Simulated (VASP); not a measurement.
# SrMg2 (P6_3/mmc) in VASP: a series of runs, part 2 of 2

VASP 6.6.1. Earlier steps stand in the parts before.

## Step 3: Relaxation of cell and atoms, PBEsol

This run uses another cell than the first one, of 33.62 Å³/atom.

INCAR

```
  PREC = Accurate
  ENCUT = 600
  EDIFF = 1E-7
  ISMEAR = -1
  SIGMA = 0.05
  LREAL = F
  LASPH = T
  NELM = 60
  ALGO = Normal
  ISIF = 3
  LWAVE = F
  LCHARG = F
  GGA = PS
  IBRION = 2
  NSW = 60
  EDIFFG = -0.03
```

KPOINTS

```
regular mesh
0
Gamma
  7 7 2
```

POSCAR

```
SrMg2
1.0
    3.7163380000      0.0000000000      0.0000000000
   -1.8581690000      3.2184431170      0.0000000000
    0.0000000000      0.0000000000     16.8646130000
Sr Mg
2 4
Direct
    0.3333330000      0.6666670000      0.2500000000
    0.6666670000      0.3333330000      0.7500000000
    0.6666670000      0.3333330000      0.4263620000
    0.6666670000      0.3333330000      0.0736380000
    0.3333330000      0.6666670000      0.9263620000
    0.3333330000      0.6666670000      0.5736380000
```

Potentials or basis: VASP PAW PBE potentials, release 64 (Sr_sv, Mg).

The run is started by

```console
> cat potpaw_PBE.64/Sr_sv/POTCAR potpaw_PBE.64/Mg/POTCAR > POTCAR
> mpirun -np 1 vasp_std > vasp.out
```

OUTCAR:

```text
PREC = Accurate
   ENCUT = 600
   EDIFF = 1E-7
   ISMEAR = -1
   LREAL = F
   LASPH = T
   NELM = 60
   ISIF = 3
   GGA = PS
   IBRION = 2
   NSW = 60
   EDIFFG = -0.03

 ion  position               nearest neighbor table
   1  0.333  0.667  0.250-   3 3.67   4 3.67   3 3.67   4 3.67   3 3.67   4 3.67
   2  0.667  0.333  0.750-   5 3.67   6 3.67   5 3.67   6 3.67   5 3.67   6 3.67
   3  0.667  0.333  0.426-   6 3.28   6 3.28   6 3.28   1 3.67   1 3.67   1 3.67
   4  0.667  0.333  0.074-   5 3.28   5 3.28   5 3.28   1 3.67   1 3.67   1 3.67
   5  0.333  0.667  0.926-   4 3.28   4 3.28   4 3.28   2 3.67   2 3.67   2 3.67
   6  0.333  0.667  0.574-   3 3.28   3 3.28   3 3.28   2 3.67   2 3.67   2 3.67

  LATTYP: Found a hexagonal cell.
 ALAT       =     3.7163380000
 C/A-ratio  =     4.5379653304

  Lattice vectors:

 A1 = (   3.7163380000,   0.0000000000,   0.0000000000)
 A2 = (  -1.8581690000,   3.2184431170,   0.0000000000)
 A3 = (   0.0000000000,   0.0000000000,  16.8646130000)

Analysis of symmetry for initial positions (statically):
=====================================================================
 Subroutine PRICEL returns:
 Original cell was already a primitive cell.

 Routine SETGRP: Setting up the symmetry group for a
 hexagonal supercell.

 Subroutine GETGRP returns: Found 24 space group operations
 (whereof 12 operations were pure point group operations)
 out of a pool of 24 trial point group operations.

The static configuration has the point symmetry D_3d.
 The point group associated with its full space group is D_6h.

Analysis of symmetry for dynamics (positions and initial velocities):
=====================================================================
 Subroutine PRICEL returns:
 Original cell was already a primitive cell.

 Routine SETGRP: Setting up the symmetry group for a
 hexagonal supercell.

 Subroutine GETGRP returns: Found 24 space group operations
 (whereof 12 operations were pure point group operations)
 out of a pool of 24 trial point group operations.

The dynamic configuration has the point symmetry D_3d.
 The point group associated with its full space group is D_6h.

 Subroutine INISYM returns: Found 24 space group operations
 (whereof 12 operations are pure point group operations),
 and found     1 'primitive' translations

----------------------------------------------------------------------------------------

                                     Primitive cell

  volume of cell :     201.7146

  direct lattice vectors                    reciprocal lattice vectors
     3.716338000  0.000000000  0.000000000     0.269082091  0.155354618  0.000000000
    -1.858169000  3.218443117  0.000000000     0.000000000  0.310709235  0.000000000
     0.000000000  0.000000000 16.864613000     0.000000000  0.000000000  0.059295757

  length of vectors
     3.716338000  3.716338000 16.864613000     0.310709235  0.310709235  0.059295757

  position of ions in fractional coordinates (direct lattice)
     0.333333000  0.666667000  0.250000000
     0.666667000  0.333333000  0.750000000
     0.666667000  0.333333000  0.426362000
     0.666667000  0.333333000  0.073638000
     0.333333000  0.666667000  0.926362000
     0.333333000  0.666667000  0.573638000

  ion indices of the primitive-cell ions
   primitive index   ion index
                 1           1
                 2           2
                 3           3
                 4           4
                 5           5
                 6           6

----------------------------------------------------------------------------------------

 KPOINTS: regular mesh

Automatic generation of k-mesh.
 Grid dimensions read from file:
 generate k-points for:    7    7    2

 Generating k-lattice:

  Cartesian coordinates                     Fractional coordinates (reciprocal lattice)
     0.038440299  0.022193517  0.000000000     0.142857143  0.000000000  0.000000000
     0.000000000  0.044387034  0.000000000     0.000000000  0.142857143  0.000000000
     0.000000000  0.000000000  0.029647879     0.000000000  0.000000000  0.500000000

  Length of vectors
     0.044387034  0.044387034  0.029647879

  Shift w.r.t. Gamma in fractional coordinates (k-lattice)
     0.000000000  0.000000000  0.000000000

 Subroutine IBZKPT returns following result:
 ===========================================

 Found     16 irreducible k-points:

 Following reciprocal coordinates:
            Coordinates               Weight
  0.000000  0.000000  0.000000      1.000000
  0.142857  0.000000  0.000000      6.000000
  0.285714  0.000000  0.000000      6.000000
  0.428571  0.000000  0.000000      6.000000
  0.142857  0.142857  0.000000      6.000000
  0.285714  0.142857  0.000000     12.000000
[... 8 lines left out ...]
  0.428571  0.142857  0.500000      6.000000
  0.285714  0.285714  0.500000      6.000000
   k-points           NKPTS =     16   k-points in BZ     NKDIM =     16   number of bands    NBANDS=     18
   number of dos      NEDOS =    301   number of ions     NIONS =      6
   total plane-waves  NPLWV = 126000
   dimension x,y,z NGX =    30 NGY =   30 NGZ =  140
   dimension x,y,z NGXF=    60 NGYF=   60 NGZF=  280
   ions per type =               2   4
   NGX,Y,Z   is equivalent  to a cutoff of  13.42, 13.42, 13.80 a.u.
   NGXF,Y,Z  is equivalent  to a cutoff of  26.84, 26.84, 27.60 a.u.
 SYSTEM =  unknown system
   PREC   = accura    normal or accurate (medium, high low for compatibility)
   ISTART =      0    job   : 0-new  1-cont  2-samecut
   ICHARG =      2    charge: 1-file 2-atom 10-const
   ISPIN  =      1    spin polarized calculation?
   LNONCOLLINEAR =      F non collinear calculations
   LSORBIT =      F    spin-orbit coupling
   LASPH  =      T    aspherical Exc in radial PAW
   ENCUT  =  600.0 eV  44.10 Ry    6.64 a.u.   7.42  7.42 33.68*2*pi/ulx,y,z
   NELM   =     60;   NELMIN=  2; NELMDL= -5     # of ELM steps
   EDIFF  = 0.1E-06   stopping-criterion for ELM
   LREAL  =      F    real-space projection
   EDIFFG = -.3E-01   stopping-criterion for IOM
   NSW    =     60    number of steps for IOM
   IBRION =      2    ionic relax: 0-MD 1-quasi-New 2-CG
   NFREE  =      1    steps in history (QN), initial steepest desc. (CG)
   ISIF   =      3    stress and relaxation
   ISYM   =      2    0-nonsym 1-usesym 2-fastsym
   POTIM  = 0.5000    time-step for ionic-motion
   TEBEG  =    0.0;   TEEND  =   0.0 temperature during run
   PSTRESS=    0.0 pullay stress
   NELECT =      28.0000    total number of electrons
   NUPDOWN=      -1.0000    fix difference up-down
   EMIN   =  10.00;   EMAX   =-10.00  energy-range for DOS
   EFERMI =   0.00;   METHOD = LEGACY
   ISMEAR =    -1;   SIGMA  =   0.05  broadening in eV -4-tet -1-fermi 0-gaus
   EFERMI_NEDOS =   21; number of points for ismear=-14 and -15
   IALGO  =     38    algorithm
   IMIX   =      4    mixing-type and parameters
     AMIX     =   0.40;   BMIX     =  1.00
     AMIX_MAG =   1.60;   BMIX_MAG =  1.00
  volume/ion in A,a.u.               =      33.62       226.87
  Fermi-wavevector in a.u.,A,eV,Ry     =   0.847647  1.601821  9.775860  0.718505
  Thomas-Fermi vector in A             =   1.963186
   LORBIT       =      0    0 simple, 1 ext, 2 COOP (PROOUT), +10 PAW based schemes
   GGA     = PS    functional components
   LHFCALC =     F    Hartree Fock is set to
   AEXX    =    0.0000 exact exchange contribution
   IVDW    =     0    specifies the selected vdW correction
   LEPSILON=     F    determine dielectric tensor
   LRPA    =     F    only Hartree local field effects (RPA)
 conjugate gradient relaxation of ions
 non-spin polarized calculation
  energy-cutoff  :      600.00
  volume of cell :      201.71
 maximum number of plane-waves:      6788
 NGX is ok and might be reduce to    30
   NGX = 15   NGY = 15   NGZ = 67

--------------------------------------- Ionic step        1  -------------------------------------------

 number of electron      28.0000000 magnetization

 Free energy of the ion-electron system (eV)
  ---------------------------------------------------
  ext. energy  EPLUGINS =         0.00000000
  ---------------------------------------------------
  free energy    TOTEN  =        -9.52624328 eV

  energy without entropy =       -9.46463483  energy(sigma->0) =       -9.49543906

------------------------ aborting loop because EDIFF is reached ----------------------------------------

  FORCE on cell =-STRESS in cart. coord.  units (eV):
  Direction    XX          YY          ZZ          XY          YZ          ZX
  --------------------------------------------------------------------------------------
  -------------------------------------------------------------------------------------
  Total       -0.8925847     -0.8925847     -1.3466175     -0.0000000      0.0000000     -0.0000000
  in kB       -7.0896141     -7.0896141    -10.6959023     -0.0000000      0.0000000     -0.0000000
  external PRESSURE =      -8.2917102 kB  Pullay stress =       0.0000000 kB
[... 65 lines left out ...]
  energy  without entropy=       -9.4824255820  energy(sigma->0) =       -9.51410529

--------------------------------------- Ionic step        3  -------------------------------------------

 number of electron      28.0000000 magnetization

 Free energy of the ion-electron system (eV)
  ---------------------------------------------------
  ext. energy  EPLUGINS =         0.00000000
  ---------------------------------------------------
  free energy    TOTEN  =        -9.54971806 eV

  energy without entropy =       -9.48518154  energy(sigma->0) =       -9.51744980

 E-fermi :   1.9586     XC(G=0):  -8.1313

 val. band max:        1.9469106806   @ k =   0.4286   0.1429   0.0000
 cond. band min:       2.0381301164   @ k =   0.4286   0.0000   0.0000
 fundamental gap:      0.0912194358
 Fermi energy:         1.9586105320

 k-point     1 :       0.0000    0.0000    0.0000
  band No.  band energies     occupation
      1     -33.8142      2.00000
      2     -33.8142      2.00000
      3     -15.8663      2.00000
      4     -15.8662      2.00000
      5     -15.5827      2.00000
      6     -15.5827      2.00000
[... 10 lines left out ...]
     17       5.0591      0.00000
     18       5.0598      0.00000
[... 346 lines left out ...]
  FREE ENERGIE OF THE ION-ELECTRON SYSTEM (eV)
  ---------------------------------------------------
  free  energy   TOTEN  =        -9.5497180596 eV

  energy  without entropy=       -9.4851815403  energy(sigma->0) =       -9.51744980

 reached required accuracy - stopping structural energy minimisation
```

OSZICAR:

```text
N       E                     dE             d eps       ncg     rms          rms(c)
DAV:   1     0.155972235407E+03    0.15597E+03   -0.12426E+04   584   0.138E+03
DAV:   2     0.680341371439E+01   -0.14917E+03   -0.14627E+03   680   0.260E+02
DAV:   3    -0.862622867358E+01   -0.15430E+02   -0.15189E+02   854   0.652E+01
[... 30 lines left out ...]
DAV:   6    -0.954964532195E+01    0.25686E-04   -0.17989E-04   664   0.672E-02    0.460E-02
DAV:   7    -0.954971448070E+01   -0.69159E-04   -0.17491E-04   924   0.657E-02    0.106E-02
DAV:   8    -0.954971764297E+01   -0.31623E-05   -0.88281E-06   900   0.175E-02    0.233E-03
DAV:   9    -0.954971803633E+01   -0.39336E-06   -0.10426E-06   792   0.521E-03    0.291E-03
DAV:  10    -0.954971805962E+01   -0.23289E-07   -0.51146E-08   298   0.148E-03
   3 F= -.95497181E+01 E0= -.95174498E+01  d E =-.234748E-01
```

CONTCAR:

```text
SrMg2
   1.00000000000000
     3.6721947330653557    0.0000000000000000   -0.0000000000000000
    -1.8360973665326779    3.1802139264303229    0.0000000000000000
    -0.0000000000000000    0.0000000000000000   16.5623948992823564
  Sr              Mg
     2     4
Direct
     0.3333330000000032    0.6666669999999968    0.2500000000000000
     0.6666669999999968    0.3333330000000032    0.7500000000000000
     0.6666669999999968    0.3333330000000032    0.4262874846862473
     0.6666669999999968    0.3333330000000032    0.0737125153137528
     0.3333330000000032    0.6666669999999968    0.9262874846862472
     0.3333330000000032    0.6666669999999968    0.5737125153137528

  0.00000000E+00  0.00000000E+00  0.00000000E+00
  0.00000000E+00  0.00000000E+00  0.00000000E+00
  0.00000000E+00  0.00000000E+00  0.00000000E+00
  0.00000000E+00  0.00000000E+00  0.00000000E+00
  0.00000000E+00  0.00000000E+00  0.00000000E+00
  0.00000000E+00  0.00000000E+00  0.00000000E+00
```

It took 3.6 min on 1 thread of Intel Xeon Platinum 8259CL at 2.50GHz (Skylake/Cascade Lake), shared host; peak memory 0.4 GiB.

What came out:

```yaml
Free_energy: -9.5497 eV
Relaxed_volume: 32.24 Å³/atom
Relaxed_cell: a = 3.672 Å, b = 3.672 Å, c = 16.562 Å, α = 90.00°, β = 90.00°, γ = 120.00°
Space_group_after_relaxing_to_0.1_Å: P6_3/mmc (No. 194)
Energy_gained_by_relaxing: 3.9 meV/atom
Ionic_steps: 3
Pressure_after_relaxing: 0.0 GPa
Band_gap_on_the_k_mesh: zero (bands 14 and 15 overlap by 0.52 eV)
```

Step by step:
| step | energy change (eV) | largest force (eV/Å) | pressure (GPa) | volume (Å³) |
| --- | --- | --- | --- | --- |
| 1 | 0.0000 | 0.0157 | -0.83 | 201.71 |
| 2 | -0.0195 | 0.0073 | -0.36 | 196.68 |
| 3 | -0.0235 | 0.0013 | -0.02 | 193.42 |

Final structure:
```
Sr Mg
1.0
     3.67219    0.00000    0.00000
    -1.83610    3.18021    0.00000
     0.00000    0.00000   16.56239
Sr Mg
2 4
Direct
  0.33333 0.66667 0.25000
  0.66667 0.33333 0.75000
  0.66667 0.33333 0.42629
  0.66667 0.33333 0.07371
  0.33333 0.66667 0.92629
  0.33333 0.66667 0.57371
```

Caveat: the PAW data sets were made with another functional, which shifts forces and pressure a little.
